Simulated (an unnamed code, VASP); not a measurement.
## RbH in two plane-wave programs

One calculation is typed for both programs; each brings its own data sets. How far apart do they land? The structure shown is the end of the unnamed-code relaxation below.

Calculated with the unnamed code; plane waves, with VASP 6.6.1 beside it; HSE06.

### 1. Set-up

The structure is cubic, space group Fm-3m (No. 225). The conventional cell has a = 6.022 Å, b = 6.022 Å, c = 6.022 Å, α = 90.00°, β = 90.00°, γ = 90.00°. Nearest to Rb lie 6 H at 3.01 Å. H has 6 Rb at 3.01 Å nearest. Farther neighbours are not listed.

### 2. The unnamed code: relaxation, HSE06

The unnamed code runs on its default PAW (the set named soft_2) files.

This run makes the geometry at which the two programs are then compared.

Contents of input.yaml:

```yaml
crystal:
  lattice:
    - [0.0, 3.0185, 3.0185]
    - [3.0185, 0.0, 3.0185]
    - [3.0185, 3.0185, 0.0]
  atoms:
    - { symbol: Rb, position: [0.0, 0.0, 0.0] }
    - { symbol: H, position: [0.5, 0.5, 0.5] }
kpoints:
  mp_grid: { grid: [6, 6, 6] }
hamiltonian:
  xc: hse06
scf:
  occupations: { method: gaussian, width: 0.02 }
output:
  forces: true
  stress: true
  eigenvalues: true
relax:
  adjacent_minimum: "off"
  f_tol: 0.005
  max_steps: 15
  cell: { stress_tol: 0.03 }
```

Run with:

```console
$ dft run input.yaml --threads 4 --pin off --max-ram 8192MiB --backend cpu --events-out ev --progress --plain --runs-dir out
```

Numbers of over 12 decimals in the logs are rounded to 6 here.

Output:

```text
Engine: dft, aarch64-unknown-linux-gnu
Pseudopotentials: kind: paw
Pseudopotential: Rb, paw, valence charge 9, recommended cutoff 420 eV (normal), Rb.paw
Pseudopotential: H, paw, valence charge 1, recommended cutoff 420 eV (normal), H.paw
Functional definition: HSE06
  parameter a = 0.25
  parameter omega = 0.11/bohr
  exchange = pbe_x - a*pbe_x_sr(omega) + a*exact_x_sr(omega)
  correlation = pbe_c
Crystal: 2 atoms, lattice volume = 55.005 Å³
Basis set: ecut = 420 eV, 1067 PW (Γ), exchange–correlation on 60×60×60 points (8 copies of the dense FFT grid, shifted against one another)
Bands: 9, of which v1, the nominal top of the filled ones, is band 5 counted from 1 (4 counted from 0)
Symmetry: 48 space group operations
Space group: Fm-3m (ITA 225), of the structure as read, at distance tolerance 3.8e-5 Å
k-points: 16 of 216
Non-local potential: Rb, projectors of the file, l = 0: 3, l = 1: 2, l = 2: 2
Non-local potential: H, projectors of the file, l = 0: 2, l = 1: 1
PAW form: soft (Blöchl's): semilocal exchange-correlation on the pseudo side does not see the compensation charge
PAW frozen core: Rb, regenerated for the run's functional, and the local potential with it (the file was generated under x = pbe(κ = 0.804, μ = 0.219515), c = pbe(β = 0.066725))
PAW one-centre angular grid: Rb, 110 points (default); XC on 64 Gauss nodes
PAW one-centre angular grid: H, 110 points (default); XC on 64 Gauss nodes
Initial density: superposition of atomic densities (neutral atoms: chi_scale 0, normalization atom), corrected by the library's trained network
Initial wavefunctions: pseudopotential atomic-orbital guess
Functional: x = pbe(κ = 0.804, μ = 0.219515), c = pbe(β = 0.066725), warm-up for x = pbe(κ = 0.804, μ = 0.219515) + 0.25 (exact − pbe) at short range (hse, ω = 0.207870 Å⁻¹), c = pbe(β = 0.066725); HSE06 as pw.x's `hse` composes it (authors' and Libxc's form: `xc: wpbeh`)
SCF iter   1: F=—  HF=-3283.542042 eV  |F-HF|=—  |Δ(HF+E_count)|=         —  Δρ=9.29e-4  dr2=4.97e-4  ethr=1.77e-3  ⟨swp⟩=2.1  Hψ=1074  notcnv=0
preconditioner: auto → none  [insulator: Δε(μ)=2.925 eV  Ē_g=14.038 eV  σ=0.020 eV  W_gap=1.00  n_scr=8 (ndim 8)  ℏωp=14.2 eV  f_vac=0.027  D(μ)=0.00/eV (n_scr^D=0)]
iter 2 solved again at ethr=1.65e-7 eV; its pass at ethr=4.97e-6 eV (dr2=1.65e-5 eV) is discarded
SCF iter   2: F=-3283.541962 eV  HF=-3283.541938 eV  |F-HF|=2.45e-5  |Δ(HF+E_count)|=   1.05e-4  Δρ=2.19e-4  dr2=1.55e-5  ethr=1.65e-7  ⟨swp⟩=2.6  Hψ=635  notcnv=0  defer=2
SCF 1 stopped early in 2 iterations: F = -3283.541962 eV  dr2 = 1.55e-5
  greatest PAW one-centre occupation: 0.973 electrons in one spin orbital (limit 2), on the Rb atom at site 0 (counted from 0), in its partial waves of l = 0
Initial density: handed on by an earlier stage of this run
Initial wavefunctions: those handed on with the density
Functional: x = pbe(κ = 0.804, μ = 0.219515) + 0.25 (exact − pbe) at short range (hse, ω = 0.207870 Å⁻¹), c = pbe(β = 0.066725); HSE06 as pw.x's `hse` composes it (authors' and Libxc's form: `xc: wpbeh`)
Exchange kernel: α = 0.2500, screened, ω = 0.2079 Å⁻¹, Wigner–Seitz truncation, v(0) = 1046.8234 eV·Å³, q-mesh 6×6×6, nearest image of the exchange supercell L = 25.61 Å, pair-density grid 15×15×15, without the augmentation charges, whose exchange is taken in its separable form by FFT convolution over the k-point mesh (sized by the pseudopotential files, 24×24×24 at the most), smooth part of the exact exchange by density-matrix convolution
Frozen-core exchange: fock
SCF iter   1: F=—  HF=-3286.080935 eV  |F-HF|=—  |Δ(HF+E_count)|=         —  Δρ=1.40e-3  dr2=9.20e-4  ethr=1.55e-6  ⟨swp⟩=7.6  Hψ=744  notcnv=0
preconditioner: auto → none  [insulator: Δε(μ)=3.893 eV  Ē_g=15.694 eV  σ=0.020 eV  W_gap=1.00  n_scr=8 (ndim 8)  ℏωp=14.2 eV  f_vac=0.027  D(μ)=0.00/eV (n_scr^D=0)]
SCF iter   2: F=—  HF=-3286.080979 eV  |F-HF|=—  |Δ(HF+E_count)|=   4.42e-5  Δρ=7.42e-4  dr2=2.66e-4  ethr=1.55e-6  ⟨swp⟩=3.0  Hψ=240  notcnv=0
SCF iter   3: F=—  HF=-3286.082084 eV  |F-HF|=—  |Δ(HF+E_count)|=   1.11e-3  Δρ=2.07e-4  dr2=4.02e-5  ethr=1.55e-6  ⟨swp⟩=3.7  Hψ=354  notcnv=0  defer=2
SCF iter   4: F=—  HF=-3286.082081 eV  |F-HF|=—  |Δ(HF+E_count)|=   2.65e-6  Δρ=2.07e-5  dr2=1.22e-6  ethr=3.68e-7  ⟨swp⟩=3.1  Hψ=249  notcnv=0  defer=1
SCF iter   5: F=-3286.082092 eV  HF=-3286.082092 eV  |F-HF|=1.73e-8  |Δ(HF+E_count)|=   1.07e-5  Δρ=2.02e-5  dr2=3.72e-7  ethr=8.80e-10  ⟨swp⟩=4.8  Hψ=375  notcnv=0
SCF 2 stopped early in 5 iterations: F = -3286.082092 eV  dr2 = 3.72e-7
hybrid outer 1: dexx = +1.160e-3 eV, tail = 1.49e-6 eV
[...]
SCF 8 stopped early in 6 iterations: F = -3286.082289 eV  dr2 = 3.35e-9
hybrid outer 1: dexx = +8.484e-5 eV, tail = 2.05e-7 eV
Exchange kernel: α = 0.2500, screened, ω = 0.2079 Å⁻¹, Wigner–Seitz truncation, v(0) = 1046.8188 eV·Å³, q-mesh 6×6×6, nearest image of the exchange supercell L = 25.55 Å, pair-density grid 15×15×15, without the augmentation charges, whose exchange is taken in its separable form by FFT convolution over the k-point mesh (sized by the pseudopotential files, 24×24×24 at the most), smooth part of the exact exchange by density-matrix convolution
Frozen-core exchange: fock
[...]
Exchange kernel: α = 0.2500, screened, ω = 0.2079 Å⁻¹, Wigner–Seitz truncation, v(0) = 1046.8188 eV·Å³, q-mesh 6×6×6, nearest image of the exchange supercell L = 25.55 Å, pair-density grid 15×15×15, without the augmentation charges, whose exchange is taken in its separable form by FFT convolution over the k-point mesh (sized by the pseudopotential files, 24×24×24 at the most), smooth part of the exact exchange by density-matrix convolution
Frozen-core exchange: fock
iter 1 solved again at ethr=6.75e-11 eV; its pass at ethr=1.00e-1 eV (dr2=6.75e-9 eV) is discarded
SCF iter   1: F=—  HF=-3286.082209 eV  |F-HF|=—  |Δ(HF+E_count)|=         —  Δρ=1.03e-5  dr2=7.01e-9  ethr=6.75e-11  ⟨swp⟩=17.1  Hψ=1462  notcnv=3
preconditioner: auto → none  [insulator: Δε(μ)=4.340 eV  Ē_g=16.075 eV  σ=0.020 eV  W_gap=1.00  n_scr=8 (ndim 8)  ℏωp=14.2 eV  f_vac=0.034  D(μ)=0.00/eV (n_scr^D=0)]
SCF iter   2: F=—  HF=-3286.082209 eV  |F-HF|=—  |Δ(HF+E_count)|=   5.35e-8  Δρ=5.08e-6  dr2=1.28e-9  ethr=6.38e-11  ⟨swp⟩=3.0  Hψ=241  notcnv=0
iter 3 solved again at ethr=1.00e-12 eV; its pass at ethr=1.27e-11 eV (dr2=1.57e-11 eV) is discarded
SCF iter   3: F=—  HF=-3286.082209 eV  |F-HF|=—  |Δ(HF+E_count)|=   1.94e-8  Δρ=5.48e-7  dr2=2.04e-11  ethr=1.00e-12  ⟨swp⟩=4.8  Hψ=742  notcnv=0
SCF iter   4: F=-3286.082209 eV  HF=-3286.082209 eV  |F-HF|=4.23e-11  |Δ(HF+E_count)|=  2.64e-10  Δρ=6.96e-8  dr2=8.81e-13  ethr=1.00e-12  ⟨swp⟩=3.0  Hψ=240  notcnv=0
SCF 11 converged in 4 iterations: F = -3286.082209 eV  dr2 = 8.81e-13
hybrid outer 1: dexx = +4.949e-10 eV, tail = 4.43e-12 eV
Exchange kernel: α = 0.2500, screened, ω = 0.2079 Å⁻¹, Wigner–Seitz truncation, v(0) = 1046.8188 eV·Å³, q-mesh 6×6×6, nearest image of the exchange supercell L = 25.55 Å, pair-density grid 15×15×15, without the augmentation charges, whose exchange is taken in its separable form by FFT convolution over the k-point mesh (sized by the pseudopotential files, 24×24×24 at the most), smooth part of the exact exchange by density-matrix convolution
Frozen-core exchange: fock
SCF iter   1: F=—  HF=-3286.082209 eV  |F-HF|=—  |Δ(HF+E_count)|=         —  Δρ=7.75e-8  dr2=1.12e-12  ethr=1.00e-12  ⟨swp⟩=15.1  Hψ=866  notcnv=1
preconditioner: auto → none  [insulator: Δε(μ)=3.909 eV  Ē_g=15.727 eV  σ=0.020 eV  W_gap=1.00  n_scr=8 (ndim 8)  ℏωp=14.2 eV  f_vac=0.034  D(μ)=0.00/eV (n_scr^D=0)]
SCF iter   2: F=-3286.082209 eV  HF=-3286.082209 eV  |F-HF|=3.18e-12  |Δ(HF+E_count)|=  4.09e-12  Δρ=4.65e-8  dr2=1.64e-13  ethr=1.00e-12  ⟨swp⟩=2.0  Hψ=224  notcnv=0
SCF 12 converged in 2 iterations: F = -3286.082209 eV  dr2 = 1.64e-13
  Residual-converged pass: ⟨swp⟩=4.2  Hψ=319  notcnv=0  max |occ|·‖R‖ = 9.6e-9 eV (tolerance 1.0e-8 eV)  dr2=1.51e-13  dr2_onsite=5.65e-15  max |Δocc| = 0.0e0
hybrid outer 2: dexx = +1.776e-13 eV, tail = 3.40e-13 eV, Δε = 5.80e-7 eV (about 1.22e-7 eV left of the loop's levels)
relax step   4: F+E_penalty+E_count = -3286.08220940 eV  Δ(F+E_penalty+E_count) = +7.727e-5 eV  max|allowed force component| = 4.643e-31 eV/Å  Δτ_max = 0.0000 Å  P = -0.001 GPa  Ω = 54.588 Å³  stress off target by 6.09e-4 GPa  SCF on the basis re-selected at this cell (its energy is not comparable with the rows above)  (6 SCF iters)
basis re-selected at this cell: Δ(F+E_penalty+E_count) = +7.727e-5 eV, ΔP = -0.001 GPa vs the last step (what re-selecting the basis moved, of the pressure what is left beyond the Pulay correction that the steps carried, after the strain that the cell walked since its last selection, with what the two solves' SCF thresholds leave and, on support functions, any second-order correction that the steps lacked; it is no m [...]
hybrid SCF converged: 2 outer / 6 inner (+0 warm-up), last move |dexx| = 1.78e-13 eV, tail = 3.40e-13 eV
Stability not checked: this state was not tested for a lower state beside it, because the functional holds exact exchange (a hybrid, or Hartree-Fock), whose exchange loop this test does not read (fock_operator; see scf.lower_state_search)
Free energy (F): -3286.082209 eV
Frozen-core exchange: fock
Harris-Foulkes:  -3286.082209 eV  (|F-HF|=3.18e-12)
Internal energy: -3286.082209 eV  (E = F + TS)
E sigma→0 (E₀):  -3286.082209 eV
Fermi energy:    3.434680 eV
--- Per-component energies (eV) ---
  E_band       = -107.564550
  E_kinetic    = 205.785504
  E_local      = -577.495550  (includes V_loc(G=0)·N_el)
  E_nonlocal   = 173.850137
  E_hartree    = 145.734177
  E_xc         = -112.432009
  E_vxc        = -118.923486  (∫ρ·V_xc dr)
  E_exx        = -21.526176  (= α·E_x^exact, valence–valence)
  E_paw        = -2626.661510  (= ΣΔE_a)
  E_vpaw       = -39.196110  (= ΣTr[D̂ρ^β])
  E_aug_tail   = -0.001046  (compensation charges beyond the density's cutoff)
  E_ewald      = -472.966634
  E_core_change = -0.369102  (= ΣΔE_core)
  E_smearing   = -0.000000  (= −TS)
  E_closure    = -0.000000  (closes the sum)
  Σ components = -3286.082209   (vs F -3286.082209, Δ=0.00e0)
--- Forces (eV/Å), atoms counted from 1 ---
  atom   1  Rb     0.00000000    -0.00000000    -0.00000000
  atom   2  H      0.00000000    -0.00000000    -0.00000000
  max |Σ_I F_I| component: 1.04e-30 eV/Å
--- Stress (GPa, compression-positive) ---
       -0.000609       0.000000      -0.000000
        0.000000      -0.000609       0.000000
       -0.000000       0.000000      -0.000609
  P = ⅓ Tr σ = -0.0006 GPa (-0.006 kbar)
--- Band table (eV; the first three rows and the last of 16) ---
  k-point 0: bands = ["-26.4943", "-9.2069", "-9.2069", "-9.2069", "-0.4590", "9.4508", "9.5874", "9.5874", "9.5874"]
  k-point 1: bands = ["-26.4837", "-9.3506", "-9.2215", "-9.2215", "-0.0468", "8.1419", "9.5192", "9.6953", "9.6953"]
  k-point 2: bands = ["-26.4623", "-9.6174", "-9.2505", "-9.2505", "0.8884", "6.2707", "9.2307", "9.2307", "9.9873"]
  k-point 15: bands = ["-26.4381", "-9.5815", "-9.4447", "-9.3952", "0.9690", "7.3124", "7.7093", "9.2606", "12.2448"]
--- Relaxed structure (3 steps of the walk, 3 accepted, 1 SCFs on fresh bases) ---
  F+E_penalty+E_count = -3286.08220940 eV   max|allowed force component| = 4.643e-31 eV/Å   (the final SCF, on the basis selected at the relaxed cell)
  cell:  # Å, volume = 54.5879 Å³
    - [0, 3.010849, 3.010849]
    - [3.010849, 0, 3.010849]
    - [3.010849, 3.010849, 0]
  atoms:
    - { symbol: Rb, position: [0, 0, 0] }
    - { symbol: H, position: [0.5, 0.5, 0.5] }
```

The job ended after 18 s (4 threads of Arm Neoverse V2, shared host; peak memory 1 GiB).

[end of part 1 of 2]

[Lines on the potential files, build, host, timing and source positions are cut from VASP's logs without a mark.]

[Logs are printed without paths, hosts, clocks, repeated set-up lines and the standing remarks that a program may print on its own settings, such as how far it seeks lower states.]

[Hosts, paths, dates, database ids (printed as entryN), source tags and the programs' standing remarks are cut or masked in the printed files.]

[VASP runs that did not converge can be left out without a line of their own.]
